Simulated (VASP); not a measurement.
# GaNi (Pm-3m) in VASP: a series of runs

GaNi is run at these levels: r2SCAN; tasks: single point.

Everything below comes from runs of VASP 6.6.1. Logs are shortened: lines on timing, memory, paths and dates and some standing lists are left out, and cuts for length are marked.

### 1 The cell of the first run

It takes space group Pm-3m (No. 221, cubic). The conventional cell has a = 2.513 Å, b = 2.513 Å, c = 2.513 Å, α = 90.00°, β = 90.00°, γ = 90.00°. Within 2.9 Å of Ga (site symmetry m-3m) lie 8 Ni at 2.18 Å and 6 Ga at 2.51 Å. Within 2.9 Å of Ni (site symmetry m-3m) lie 8 Ga at 2.18 Å and 6 Ni at 2.51 Å.

### 2 Single point, r2SCAN, collinear spin, ferromagnetic start (7.93 Å³/atom)

POSCAR reads:

```
GaNi
1.0
    2.5127212077      0.0000000000      0.0000000000
    0.0000000000      2.5127212077      0.0000000000
    0.0000000000      0.0000000000      2.5127212077
Ga Ni
1 1
Direct
    0.0000000000      0.0000000000      0.0000000000
    0.5000000000      0.5000000000      0.5000000000
```

INCAR.step1 reads:

```
  PREC = Accurate
  ENCUT = 660
  ISMEAR = -1
  SIGMA = 0.05
  LREAL = False
  LASPH = True
  NELM = 200
  ISPIN = 2
  MAGMOM = 0 1.5
  LMAXMIX = 4
  NBANDS = 22
  GGA = PE
  ALGO = Normal
  EDIFF = 1E-5
  LWAVE = True
  LCHARG = False
  GGA_COMPAT = False
```

INCAR.step2 reads:

```
  PREC = Accurate
  ENCUT = 660
  EDIFF = 1E-6
  ISMEAR = -1
  SIGMA = 0.05
  LREAL = False
  LASPH = True
  NELM = 200
  ALGO = Normal
  ISIF = 2
  LWAVE = False
  LCHARG = False
  ISPIN = 2
  MAGMOM = 0 1.5
  LORBIT = 11
  LMAXMIX = 4
  METAGGA = R2SCAN
  LMIXTAU = True
  NBANDS = 22
  ISTART = 1
  GGA_COMPAT = False
```

KPOINTS reads:

```
Automatic mesh
0
Gamma
  11 11 11
```

Potentials or basis: VASP PAW PBE potentials, release 64 (Ga_d, Ni).

Command:

```bash
> cat potpaw_PBE.64/Ga_d/POTCAR potpaw_PBE.64/Ni/POTCAR > POTCAR
> cp INCAR.step1 INCAR
> mpirun -np 1 vasp_std > vasp.out
> cp INCAR.step2 INCAR
> mpirun -np 1 vasp_std > vasp.out
```

OUTCAR:

```text
PREC = Accurate
   ENCUT = 660
   EDIFF = 1E-6
   ISMEAR = -1
   LREAL = False
   LASPH = True
   NELM = 200
   ISIF = 2
   ISPIN = 2
   LORBIT = 11
   METAGGA = R2SCAN
   ISTART = 1

 ion  position               nearest neighbor table
   1  0.000  0.000  0.000-   2 2.18   2 2.18   2 2.18   2 2.18   2 2.18   2 2.18   2 2.18   2 2.18

   2  0.500  0.500  0.500-   1 2.18   1 2.18   1 2.18   1 2.18   1 2.18   1 2.18   1 2.18   1 2.18

  LATTYP: Found a simple cubic cell.
 ALAT       =     2.5127212077

  Lattice vectors:

 A1 = (   2.5127212077,   0.0000000000,   0.0000000000)
 A2 = (   0.0000000000,   2.5127212077,   0.0000000000)
 A3 = (   0.0000000000,   0.0000000000,   2.5127212077)

Analysis of symmetry for initial positions (statically):
=====================================================================
 Subroutine PRICEL returns:
 Original cell was already a primitive cell.

 Routine SETGRP: Setting up the symmetry group for a
 simple cubic supercell.

 Subroutine GETGRP returns: Found 48 space group operations
 (whereof 48 operations were pure point group operations)
 out of a pool of 48 trial point group operations.

The static configuration has the point symmetry O_h .

Analysis of symmetry for dynamics (positions and initial velocities):
=====================================================================
 Subroutine PRICEL returns:
 Original cell was already a primitive cell.

 Routine SETGRP: Setting up the symmetry group for a
 simple cubic supercell.

 Subroutine GETGRP returns: Found 48 space group operations
 (whereof 48 operations were pure point group operations)
 out of a pool of 48 trial point group operations.

The dynamic configuration has the point symmetry O_h .

Analysis of structural, dynamic, and magnetic symmetry:
=====================================================================
 Subroutine PRICEL returns:
 Original cell was already a primitive cell.

 Routine SETGRP: Setting up the symmetry group for a
 simple cubic supercell.

 Subroutine GETGRP returns: Found 48 space group operations
 (whereof 48 operations were pure point group operations)
 out of a pool of 48 trial point group operations.

The overall configuration has the point symmetry O_h .

 Subroutine INISYM returns: Found 48 space group operations
 (whereof 48 operations are pure point group operations),
 and found     1 'primitive' translations

----------------------------------------------------------------------------------------

                                     Primitive cell

  volume of cell :      15.8647

  direct lattice vectors                    reciprocal lattice vectors
     2.512721208  0.000000000  0.000000000     0.397974911  0.000000000  0.000000000
     0.000000000  2.512721208  0.000000000     0.000000000  0.397974911  0.000000000
     0.000000000  0.000000000  2.512721208     0.000000000  0.000000000  0.397974911

  length of vectors
     2.512721208  2.512721208  2.512721208     0.397974911  0.397974911  0.397974911

  position of ions in fractional coordinates (direct lattice)
     0.000000000  0.000000000  0.000000000
     0.500000000  0.500000000  0.500000000

  ion indices of the primitive-cell ions
   primitive index   ion index
                 1           1
                 2           2

----------------------------------------------------------------------------------------

 KPOINTS: Automatic mesh

Automatic generation of k-mesh.
 Grid dimensions read from file:
 generate k-points for:   11   11   11

 Generating k-lattice:

  Cartesian coordinates                     Fractional coordinates (reciprocal lattice)
     0.036179537  0.000000000  0.000000000     0.090909091  0.000000000  0.000000000
     0.000000000  0.036179537  0.000000000     0.000000000  0.090909091  0.000000000
     0.000000000  0.000000000  0.036179537     0.000000000  0.000000000  0.090909091

  Length of vectors
     0.036179537  0.036179537  0.036179537

  Shift w.r.t. Gamma in fractional coordinates (k-lattice)
     0.000000000  0.000000000  0.000000000

 Subroutine IBZKPT returns following result:
 ===========================================

 Found     56 irreducible k-points:

 Following reciprocal coordinates:
            Coordinates               Weight
  0.000000  0.000000  0.000000      1.000000
  0.090909  0.000000  0.000000      6.000000
  0.181818  0.000000  0.000000      6.000000
  0.272727  0.000000  0.000000      6.000000
  0.363636  0.000000  0.000000      6.000000
  0.454545  0.000000  0.000000      6.000000
[... 16 lines left out ...]
  0.181818  0.090909  0.090909     24.000000
  0.272727  0.090909  0.090909     24.000000
 [... further k-points ...]
   k-points           NKPTS =     56   k-points in BZ     NKDIM =     56   number of bands    NBANDS=     22
   number of dos      NEDOS =    301   number of ions     NIONS =      2
   total plane-waves  NPLWV =  13824
   dimension x,y,z NGX =    24 NGY =   24 NGZ =   24
   dimension x,y,z NGXF=    48 NGYF=   48 NGZF=   48
   ions per type =               1   1
   NGX,Y,Z   is equivalent  to a cutoff of  15.88, 15.88, 15.88 a.u.
   NGXF,Y,Z  is equivalent  to a cutoff of  31.76, 31.76, 31.76 a.u.
 SYSTEM =  unknown system
   PREC   = accura    normal or accurate (medium, high low for compatibility)
   ISTART =      1    job   : 0-new  1-cont  2-samecut
   ICHARG =      0    charge: 1-file 2-atom 10-const
   ISPIN  =      2    spin polarized calculation?
   LNONCOLLINEAR =      F non collinear calculations
   LSORBIT =      F    spin-orbit coupling
   LASPH  =      T    aspherical Exc in radial PAW
   ENCUT  =  660.0 eV  48.51 Ry    6.96 a.u.   5.26  5.26  5.26*2*pi/ulx,y,z
   NELM   =    200;   NELMIN=  2; NELMDL=  0     # of ELM steps
   EDIFF  = 0.1E-05   stopping-criterion for ELM
   LREAL  =      F    real-space projection
   EDIFFG = 0.1E-04   stopping-criterion for IOM
   NSW    =      0    number of steps for IOM
   IBRION =     -1    ionic relax: 0-MD 1-quasi-New 2-CG
   NFREE  =      0    steps in history (QN), initial steepest desc. (CG)
   ISIF   =      2    stress and relaxation
   ISYM   =      2    0-nonsym 1-usesym 2-fastsym
   POTIM  = 0.5000    time-step for ionic-motion
   TEBEG  =    0.0;   TEEND  =   0.0 temperature during run
   PSTRESS=    0.0 pullay stress
   NELECT =      23.0000    total number of electrons
   NUPDOWN=      -1.0000    fix difference up-down
   EMIN   =  10.00;   EMAX   =-10.00  energy-range for DOS
   EFERMI =   0.00;   METHOD = LEGACY
   ISMEAR =    -1;   SIGMA  =   0.05  broadening in eV -4-tet -1-fermi 0-gaus
   EFERMI_NEDOS =   21; number of points for ismear=-14 and -15
   IALGO  =     38    algorithm
   IMIX   =      4    mixing-type and parameters
     AMIX     =   0.40;   BMIX     =  1.00
     AMIX_MAG =   1.60;   BMIX_MAG =  1.00
  volume/ion in A,a.u.               =       7.93        53.53
  Fermi-wavevector in a.u.,A,eV,Ry     =   1.852848  3.501375 46.709425  3.433046
  Thomas-Fermi vector in A             =   2.902510
   LORBIT       =     11    0 simple, 1 ext, 2 COOP (PROOUT), +10 PAW based schemes
   METAGGA = R2SCAN    functional components
   LHFCALC =     F    Hartree Fock is set to
   AEXX    =    0.0000 exact exchange contribution
   IVDW    =     0    specifies the selected vdW correction
   LEPSILON=     F    determine dielectric tensor
   LRPA    =     F    only Hartree local field effects (RPA)
 spin polarized calculation
  energy-cutoff  :      660.00
  volume of cell :       15.86
 maximum number of plane-waves:       624
 NGX is ok and might be reduce to    24
   NGX = 11   NGY = 11   NGZ = 11

 number of electron      22.9999988 magnetization      -0.0000046

 number of electron      22.9999988 magnetization       0.0000027

 Free energy of the ion-electron system (eV)
  ---------------------------------------------------
  ext. energy  EPLUGINS =         0.00000000
  ---------------------------------------------------
  free energy    TOTEN  =       -20.95669928 eV

  energy without entropy =      -20.95390343  energy(sigma->0) =      -20.95530135

 E-fermi :  16.2972     XC(G=0): -17.4480

 val. band max:       16.2128449939   @ k =   0.3636   0.2727   0.0909
 cond. band min:      16.5223770447   @ k =   0.3636   0.1818   0.1818
 fundamental gap:      0.3095320508
 Fermi energy:        16.2971762007

 spin component 1

 k-point     1 :       0.0000    0.0000    0.0000
  band No.  band energies     occupation
      1      -1.2348      1.00000
      2      -1.2348      1.00000
      3      -0.8967      1.00000
      4      -0.1658      1.00000
      5      -0.1658      1.00000
      6      -0.1658      1.00000
[... 14 lines left out ...]
     21      51.0843      0.00000
     22      51.0843      0.00000
[... 552 lines left out ...]
  band No.  band energies     occupation
      1      -1.0109      1.00000
      2      -0.8232      1.00000
      3      -0.4117      1.00000
      4      -0.3472      1.00000
      5      -0.1770      1.00000
      6       1.6108      1.00000
[... 14 lines left out ...]
     21      45.2566      0.00000
     22      46.8582      0.00000

 [... further k-points ...]

 spin component 2

 k-point     1 :       0.0000    0.0000    0.0000
  band No.  band energies     occupation
      1      -1.2348      1.00000
      2      -1.2348      1.00000
      3      -0.8967      1.00000
      4      -0.1658      1.00000
      5      -0.1658      1.00000
      6      -0.1658      1.00000
[... 14 lines left out ...]
     21      51.0843      0.00000
     22      51.0843      0.00000
[... 552 lines left out ...]
  band No.  band energies     occupation
      1      -1.0109      1.00000
      2      -0.8232      1.00000
      3      -0.4117      1.00000
      4      -0.3472      1.00000
      5      -0.1770      1.00000
      6       1.6108      1.00000
[... 14 lines left out ...]
     21      45.2566      0.00000
     22      46.8582      0.00000

 [... further k-points ...]

------------------------ aborting loop because EDIFF is reached ----------------------------------------

  FORCE on cell =-STRESS in cart. coord.  units (eV):
  Direction    XX          YY          ZZ          XY          YZ          ZX
  --------------------------------------------------------------------------------------
  -------------------------------------------------------------------------------------
  Total       18.7422766     18.7422766     18.7422766     -0.0000000     -0.0000000     -0.0000000
  in kB     1892.7794429   1892.7794429   1892.7794429     -0.0000000     -0.0000000     -0.0000000
  external PRESSURE =    1892.7794429 kB  Pullay stress =       0.0000000 kB

 VOLUME and BASIS-vectors are now :
 -----------------------------------------------------------------------------
  energy-cutoff  :      660.00
  volume of cell :       15.86
      direct lattice vectors                 reciprocal lattice vectors
     2.512721208  0.000000000  0.000000000     0.397974911  0.000000000  0.000000000
     0.000000000  2.512721208  0.000000000     0.000000000  0.397974911  0.000000000
     0.000000000  0.000000000  2.512721208     0.000000000  0.000000000  0.397974911

 POSITION                                       TOTAL-FORCE (eV/Angst)
 -----------------------------------------------------------------------------------
      0.00000      0.00000      0.00000         0.000000      0.000000      0.000000
      1.25636      1.25636      1.25636         0.000000      0.000000      0.000000
 -----------------------------------------------------------------------------------
    total drift:                                0.000000      0.000000     -0.000000

  FREE ENERGIE OF THE ION-ELECTRON SYSTEM (eV)
  ---------------------------------------------------
  free  energy   TOTEN  =       -20.9566992788 eV

  energy  without entropy=      -20.9539034285  energy(sigma->0) =      -20.95530135

 total charge

# of ion       s       p       d       tot
------------------------------------------
    1        0.933   1.438  10.299  12.670
    2        0.652   1.001   8.909  10.562
--------------------------------------------------
tot          1.585   2.440  19.208  23.232

 magnetization (x)

# of ion       s       p       d       tot
------------------------------------------
    1        0.000   0.000  -0.000   0.000
    2        0.000   0.000   0.000   0.000
--------------------------------------------------
tot          0.000   0.000  -0.000   0.000
```

Run time: 2.6 min. Hardware: 1 thread of Intel Xeon 8481C, shared host; peak memory 0.19 GiB.

What came out:

```
Free energy : -20.9567 eV
Pressure    : 189.3 GPa
Net moment  : 0.00 μB per cell
```

Caveat: the cell stands under pressure; the moments typed at the start vanished in this run; the PAW data sets were made with another functional, which shifts forces and pressure a little.

[end of part 1 of 2]
